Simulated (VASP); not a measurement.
# CsRb (Cmmm) in VASP: single point with PBEsol

Aim: the single point of CsRb with PBEsol.

Program: VASP 6.6.1. These are calculated values, not measurements. Logs are shortened: lines on timing, memory, paths and dates and some standing lists are left out, and cuts for length are marked.

**1. The cell of the first run**

Symmetry: Cmmm, No. 65, orthorhombic system. Conventional cell: a = 6.076 Å, b = 8.506 Å, c = 8.390 Å, α = 90.00°, β = 90.00°, γ = 90.00°.

**2. Single point, PBEsol**

INCAR reads:

```
PREC     = Accurate       # precision mode
ENCUT    = 500            # plane-wave cutoff, eV
EDIFF    = 1E-6           # SCF threshold, eV
ISMEAR   = 1              # smearing method
SIGMA    = 0.02           # smearing width, eV
LREAL    = F              # projectors in reciprocal space
LASPH    = T              # aspherical terms in the spheres
NELM     = 120            # most SCF steps
ALGO     = Normal         # electronic algorithm
ISIF     = 2              # what is computed and relaxed
LWAVE    = F              # write WAVECAR
LCHARG   = T              # write CHGCAR
GGA      = PS             # functional
LELF     = T              # ELF
LVHAR    = T            
NBANDS   = 16             # bands
GGA_COMPAT= F
```

KPOINTS reads:

```
regular mesh
0
Gamma
  5 5 3
```

POSCAR reads:

```
CsRb
1.0
    3.0378640000     -4.2531525000      0.0000000000
    3.0378640000      4.2531525000      0.0000000000
    0.0000000000      0.0000000000      8.3899400000
Cs Rb
1 1
Direct
    0.0000000000      0.0000000000      0.0000000000
    0.5000000000      0.5000000000      0.5000000000
```

Potentials or basis: VASP PAW PBE potentials, release 64 (Cs_sv, Rb_sv).

Run with:

```console
$ cat potpaw_PBE.64/Cs_sv/POTCAR potpaw_PBE.64/Rb_sv/POTCAR > POTCAR
$ mpirun -np 1 vasp_std > vasp.out
```

OUTCAR:

```text
PREC = Accurate
   ENCUT = 500
   EDIFF = 1E-6
   ISMEAR = 1
   LREAL = F
   LASPH = T
   NELM = 120
   ISIF = 2
   GGA = PS

 ion  position               nearest neighbor table
   1  0.000  0.000  0.000-
   2  0.500  0.500  0.500-

  LATTYP: Found a base centered orthorhombic cell.
 ALAT       =     6.0757280000
 B/A-ratio  =     1.4000470396
 C/A-ratio  =     1.3808946023

  Lattice vectors:

 A1 = (   3.0378640000,  -4.2531525000,   0.0000000000)
 A2 = (   3.0378640000,   4.2531525000,   0.0000000000)
 A3 = (   0.0000000000,   0.0000000000,   8.3899400000)

Analysis of symmetry for initial positions (statically):
=====================================================================
 Subroutine PRICEL returns:
 Original cell was already a primitive cell.

 Routine SETGRP: Setting up the symmetry group for a
 base centered orthorhombic supercell.

 Subroutine GETGRP returns: Found  8 space group operations
 (whereof  8 operations were pure point group operations)
 out of a pool of  8 trial point group operations.

The static configuration has the point symmetry D_2h.

Analysis of symmetry for dynamics (positions and initial velocities):
=====================================================================
 Subroutine PRICEL returns:
 Original cell was already a primitive cell.

 Routine SETGRP: Setting up the symmetry group for a
 base centered orthorhombic supercell.

 Subroutine GETGRP returns: Found  8 space group operations
 (whereof  8 operations were pure point group operations)
 out of a pool of  8 trial point group operations.

The dynamic configuration has the point symmetry D_2h.

 Subroutine INISYM returns: Found  8 space group operations
 (whereof  8 operations are pure point group operations),
 and found     1 'primitive' translations

----------------------------------------------------------------------------------------

                                     Primitive cell

  volume of cell :     216.8044

  direct lattice vectors                    reciprocal lattice vectors
     3.037864000 -4.253152500  0.000000000     0.164589330 -0.117559857  0.000000000
     3.037864000  4.253152500  0.000000000     0.164589330  0.117559857  0.000000000
     0.000000000  0.000000000  8.389940000     0.000000000  0.000000000  0.119190364

  length of vectors
     5.226655132  5.226655132  8.389940000     0.202262126  0.202262126  0.119190364

  position of ions in fractional coordinates (direct lattice)
     0.000000000  0.000000000  0.000000000
     0.500000000  0.500000000  0.500000000

  ion indices of the primitive-cell ions
   primitive index   ion index
                 1           1
                 2           2

----------------------------------------------------------------------------------------

 KPOINTS: regular mesh

Automatic generation of k-mesh.
 Grid dimensions read from file:
 generate k-points for:    5    5    3

 Generating k-lattice:

  Cartesian coordinates                     Fractional coordinates (reciprocal lattice)
     0.032917866 -0.023511971  0.000000000     0.200000000  0.000000000  0.000000000
     0.032917866  0.023511971  0.000000000     0.000000000  0.200000000  0.000000000
     0.000000000  0.000000000  0.039730121     0.000000000  0.000000000  0.333333333

  Length of vectors
     0.040452425  0.040452425  0.039730121

  Shift w.r.t. Gamma in fractional coordinates (k-lattice)
     0.000000000  0.000000000  0.000000000

 Subroutine IBZKPT returns following result:
 ===========================================

 Found     18 irreducible k-points:

 Following reciprocal coordinates:
            Coordinates               Weight
  0.000000  0.000000  0.000000      1.000000
  0.200000  0.000000  0.000000      4.000000
  0.400000  0.000000  0.000000      4.000000
  0.200000  0.200000  0.000000      2.000000
  0.400000  0.200000  0.000000      4.000000
 -0.400000  0.200000  0.000000      4.000000
[... 10 lines left out ...]
  0.400000  0.400000  0.333333      4.000000
 -0.400000  0.400000  0.333333      4.000000
   k-points           NKPTS =     18   k-points in BZ     NKDIM =     18   number of bands    NBANDS=     16
   number of dos      NEDOS =    301   number of ions     NIONS =      2
   total plane-waves  NPLWV = 102400
   dimension x,y,z NGX =    40 NGY =   40 NGZ =   64
   dimension x,y,z NGXF=    80 NGYF=   80 NGZF=  128
   ions per type =               1   1
   NGX,Y,Z   is equivalent  to a cutoff of  12.72, 12.72, 12.68 a.u.
   NGXF,Y,Z  is equivalent  to a cutoff of  25.45, 25.45, 25.36 a.u.
 SYSTEM =  unknown system
   PREC   = accura    normal or accurate (medium, high low for compatibility)
   ISTART =      0    job   : 0-new  1-cont  2-samecut
   ICHARG =      2    charge: 1-file 2-atom 10-const
   ISPIN  =      1    spin polarized calculation?
   LNONCOLLINEAR =      F non collinear calculations
   LSORBIT =      F    spin-orbit coupling
   LASPH  =      T    aspherical Exc in radial PAW
   ENCUT  =  500.0 eV  36.75 Ry    6.06 a.u.   9.53  9.53 15.30*2*pi/ulx,y,z
   NELM   =    120;   NELMIN=  2; NELMDL= -5     # of ELM steps
   EDIFF  = 0.1E-05   stopping-criterion for ELM
   LREAL  =      F    real-space projection
   EDIFFG = 0.1E-04   stopping-criterion for IOM
   NSW    =      0    number of steps for IOM
   IBRION =     -1    ionic relax: 0-MD 1-quasi-New 2-CG
   NFREE  =      0    steps in history (QN), initial steepest desc. (CG)
   ISIF   =      2    stress and relaxation
   ISYM   =      2    0-nonsym 1-usesym 2-fastsym
   POTIM  = 0.5000    time-step for ionic-motion
   TEBEG  =    0.0;   TEEND  =   0.0 temperature during run
   PSTRESS=    0.0 pullay stress
   NELECT =      18.0000    total number of electrons
   NUPDOWN=      -1.0000    fix difference up-down
   EMIN   =  10.00;   EMAX   =-10.00  energy-range for DOS
   EFERMI =   0.00;   METHOD = LEGACY
   ISMEAR =     1;   SIGMA  =   0.02  broadening in eV -4-tet -1-fermi 0-gaus
   EFERMI_NEDOS =   21; number of points for ismear=-14 and -15
   IALGO  =     38    algorithm
   IMIX   =      4    mixing-type and parameters
     AMIX     =   0.40;   BMIX     =  1.00
     AMIX_MAG =   1.60;   BMIX_MAG =  1.00
  volume/ion in A,a.u.               =     108.40       731.53
  Fermi-wavevector in a.u.,A,eV,Ry     =   0.714183  1.349611  6.939755  0.510058
  Thomas-Fermi vector in A             =   1.802016
   LORBIT       =      0    0 simple, 1 ext, 2 COOP (PROOUT), +10 PAW based schemes
   GGA     = PS    functional components
   LHFCALC =     F    Hartree Fock is set to
   AEXX    =    0.0000 exact exchange contribution
   IVDW    =     0    specifies the selected vdW correction
   LEPSILON=     F    determine dielectric tensor
   LRPA    =     F    only Hartree local field effects (RPA)
 non-spin polarized calculation
 Methfessel and Paxton  Order N= 1 SIGMA  =   0.02
  energy-cutoff  :      500.00
  volume of cell :      216.80
 maximum number of plane-waves:      5528
 NGX is ok and might be reduce to    40
   NGX = 19   NGY = 19   NGZ = 31

 number of electron      17.9999996 magnetization

 Free energy of the ion-electron system (eV)
  ---------------------------------------------------
  ext. energy  EPLUGINS =         0.00000000
  ---------------------------------------------------
  free energy    TOTEN  =        -1.96188165 eV

  energy without entropy =       -1.96199610  energy(sigma->0) =       -1.96191980

 E-fermi :   0.0658     XC(G=0):  -5.3704

 val. band max:        0.0504145031   @ k =   0.4000   0.2000   0.0000
 cond. band min:       0.1204822982   @ k =   0.2000   0.2000   0.3333
 fundamental gap:      0.0700677951
 Fermi energy:         0.0657515205

 k-point     1 :       0.0000    0.0000    0.0000
  band No.  band energies     occupation
      1     -28.8486      2.00000
      2     -23.7999      2.00000
      3     -12.9461      2.00000
      4     -12.9188      2.00000
      5     -12.9056      2.00000
      6     -10.5816      2.00000
[... 8 lines left out ...]
     15       3.2706      0.00000
     16       3.4686      0.00000

 k-point     2 :       0.2000    0.0000    0.0000
  band No.  band energies     occupation
      1     -28.8483      2.00000
      2     -23.7985      2.00000
      3     -12.9446      2.00000
      4     -12.9268      2.00000
      5     -12.9102      2.00000
      6     -10.5773      2.00000
[... 8 lines left out ...]
     15       3.1670      0.00000
     16       3.4046      0.00000

 k-point     3 :       0.4000    0.0000    0.0000
  band No.  band energies     occupation
      1     -28.8478      2.00000
      2     -23.7962      2.00000
      3     -12.9451      2.00000
      4     -12.9421      2.00000
      5     -12.9122      2.00000
      6     -10.6364      2.00000
[... 8 lines left out ...]
     15       3.3940      0.00000
     16       3.5595      0.00000

 k-point     4 :       0.2000    0.2000    0.0000
  band No.  band energies     occupation
      1     -28.8480      2.00000
      2     -23.7970      2.00000
      3     -12.9428      2.00000
      4     -12.9310      2.00000
      5     -12.9199      2.00000
      6     -10.5825      2.00000
[... 8 lines left out ...]
     15       2.7170      0.00000
     16       2.7380      0.00000

 k-point     5 :       0.4000    0.2000    0.0000
  band No.  band energies     occupation
      1     -28.8476      2.00000
      2     -23.7949      2.00000
      3     -12.9439      2.00000
      4     -12.9409      2.00000
      5     -12.9239      2.00000
      6     -10.6335      2.00000
[... 8 lines left out ...]
     15       2.9252      0.00000
     16       2.9608      0.00000

 k-point     6 :      -0.4000    0.2000    0.0000
  band No.  band energies     occupation
      1     -28.8476      2.00000
      2     -23.7952      2.00000
      3     -12.9421      2.00000
      4     -12.9414      2.00000
      5     -12.9225      2.00000
      6     -10.6291      2.00000
[... 8 lines left out ...]
     15       3.3496      0.00000
     16       3.3990      0.00000
[... 153 lines left out ...]
 k-point    15 :      -0.4000    0.2000    0.3333
  band No.  band energies     occupation
      1     -28.8476      2.00000
      2     -23.7952      2.00000
      3     -12.9422      2.00000
      4     -12.9413      2.00000
      5     -12.9225      2.00000
      6     -10.6289      2.00000
[... 8 lines left out ...]
     15       2.6320      0.00000
     16       3.2959      0.00000

 k-point    16 :      -0.2000    0.2000    0.3333
  band No.  band energies     occupation
      1     -28.8481      2.00000
      2     -23.7974      2.00000
      3     -12.9434      2.00000
      4     -12.9251      2.00000
      5     -12.9204      2.00000
      6     -10.5752      2.00000
[... 8 lines left out ...]
     15       2.6969      0.00000
     16       3.0368      0.00000

 k-point    17 :       0.4000    0.4000    0.3333
  band No.  band energies     occupation
      1     -28.8472      2.00000
      2     -23.7931      2.00000
      3     -12.9439      2.00000
      4     -12.9395      2.00000
      5     -12.9377      2.00000
      6     -10.6439      2.00000
[... 8 lines left out ...]
     15       3.2221      0.00000
     16       3.2837      0.00000

 k-point    18 :      -0.4000    0.4000    0.3333
  band No.  band energies     occupation
      1     -28.8472      2.00000
      2     -23.7932      2.00000
      3     -12.9441      2.00000
      4     -12.9396      2.00000
      5     -12.9354      2.00000
      6     -10.6447      2.00000
[... 8 lines left out ...]
     15       2.8153      0.00000
     16       2.8327      0.00000

------------------------ aborting loop because EDIFF is reached ----------------------------------------

  FORCE on cell =-STRESS in cart. coord.  units (eV):
  Direction    XX          YY          ZZ          XY          YZ          ZX
  --------------------------------------------------------------------------------------
  -------------------------------------------------------------------------------------
  Total       -0.3674705     -0.2248559     -0.3551040     -0.0000000      0.0000000      0.0000000
  in kB       -2.7155949     -1.6616776     -2.6242063     -0.0000000      0.0000000      0.0000000
  external PRESSURE =      -2.3338262 kB  Pullay stress =       0.0000000 kB

 VOLUME and BASIS-vectors are now :
 -----------------------------------------------------------------------------
  energy-cutoff  :      500.00
  volume of cell :      216.80
      direct lattice vectors                 reciprocal lattice vectors
     3.037864000 -4.253152500  0.000000000     0.164589330 -0.117559857  0.000000000
     3.037864000  4.253152500  0.000000000     0.164589330  0.117559857  0.000000000
     0.000000000  0.000000000  8.389940000     0.000000000  0.000000000  0.119190364

 POSITION                                       TOTAL-FORCE (eV/Angst)
 -----------------------------------------------------------------------------------
      0.00000      0.00000      0.00000        -0.000000      0.000000      0.000000
      3.03786      0.00000      4.19497         0.000000      0.000000      0.000000
 -----------------------------------------------------------------------------------
    total drift:                                0.000000      0.000000     -0.000000

  FREE ENERGIE OF THE ION-ELECTRON SYSTEM (eV)
  ---------------------------------------------------
  free  energy   TOTEN  =        -1.9618816537 eV

  energy  without entropy=       -1.9619961040  energy(sigma->0) =       -1.96191980
```

Run time: 64 s. Hardware: 1 thread of AMD EPYC 7R43 (Zen 3), shared host; peak memory 0.28 GiB.

Results:

```
Free energy            : -1.9619 eV
Pressure               : -0.2 GPa
Band gap on the k mesh : zero (bands 9 and 10 overlap by 1.20 eV)
```

Caveat: the PAW data sets were made with another functional, which shifts forces and pressure a little; spin-orbit coupling is left out, which moves the levels of the heavy elements.

The gap in the log of VASP goes by the Fermi energy; the results here count the filled bands.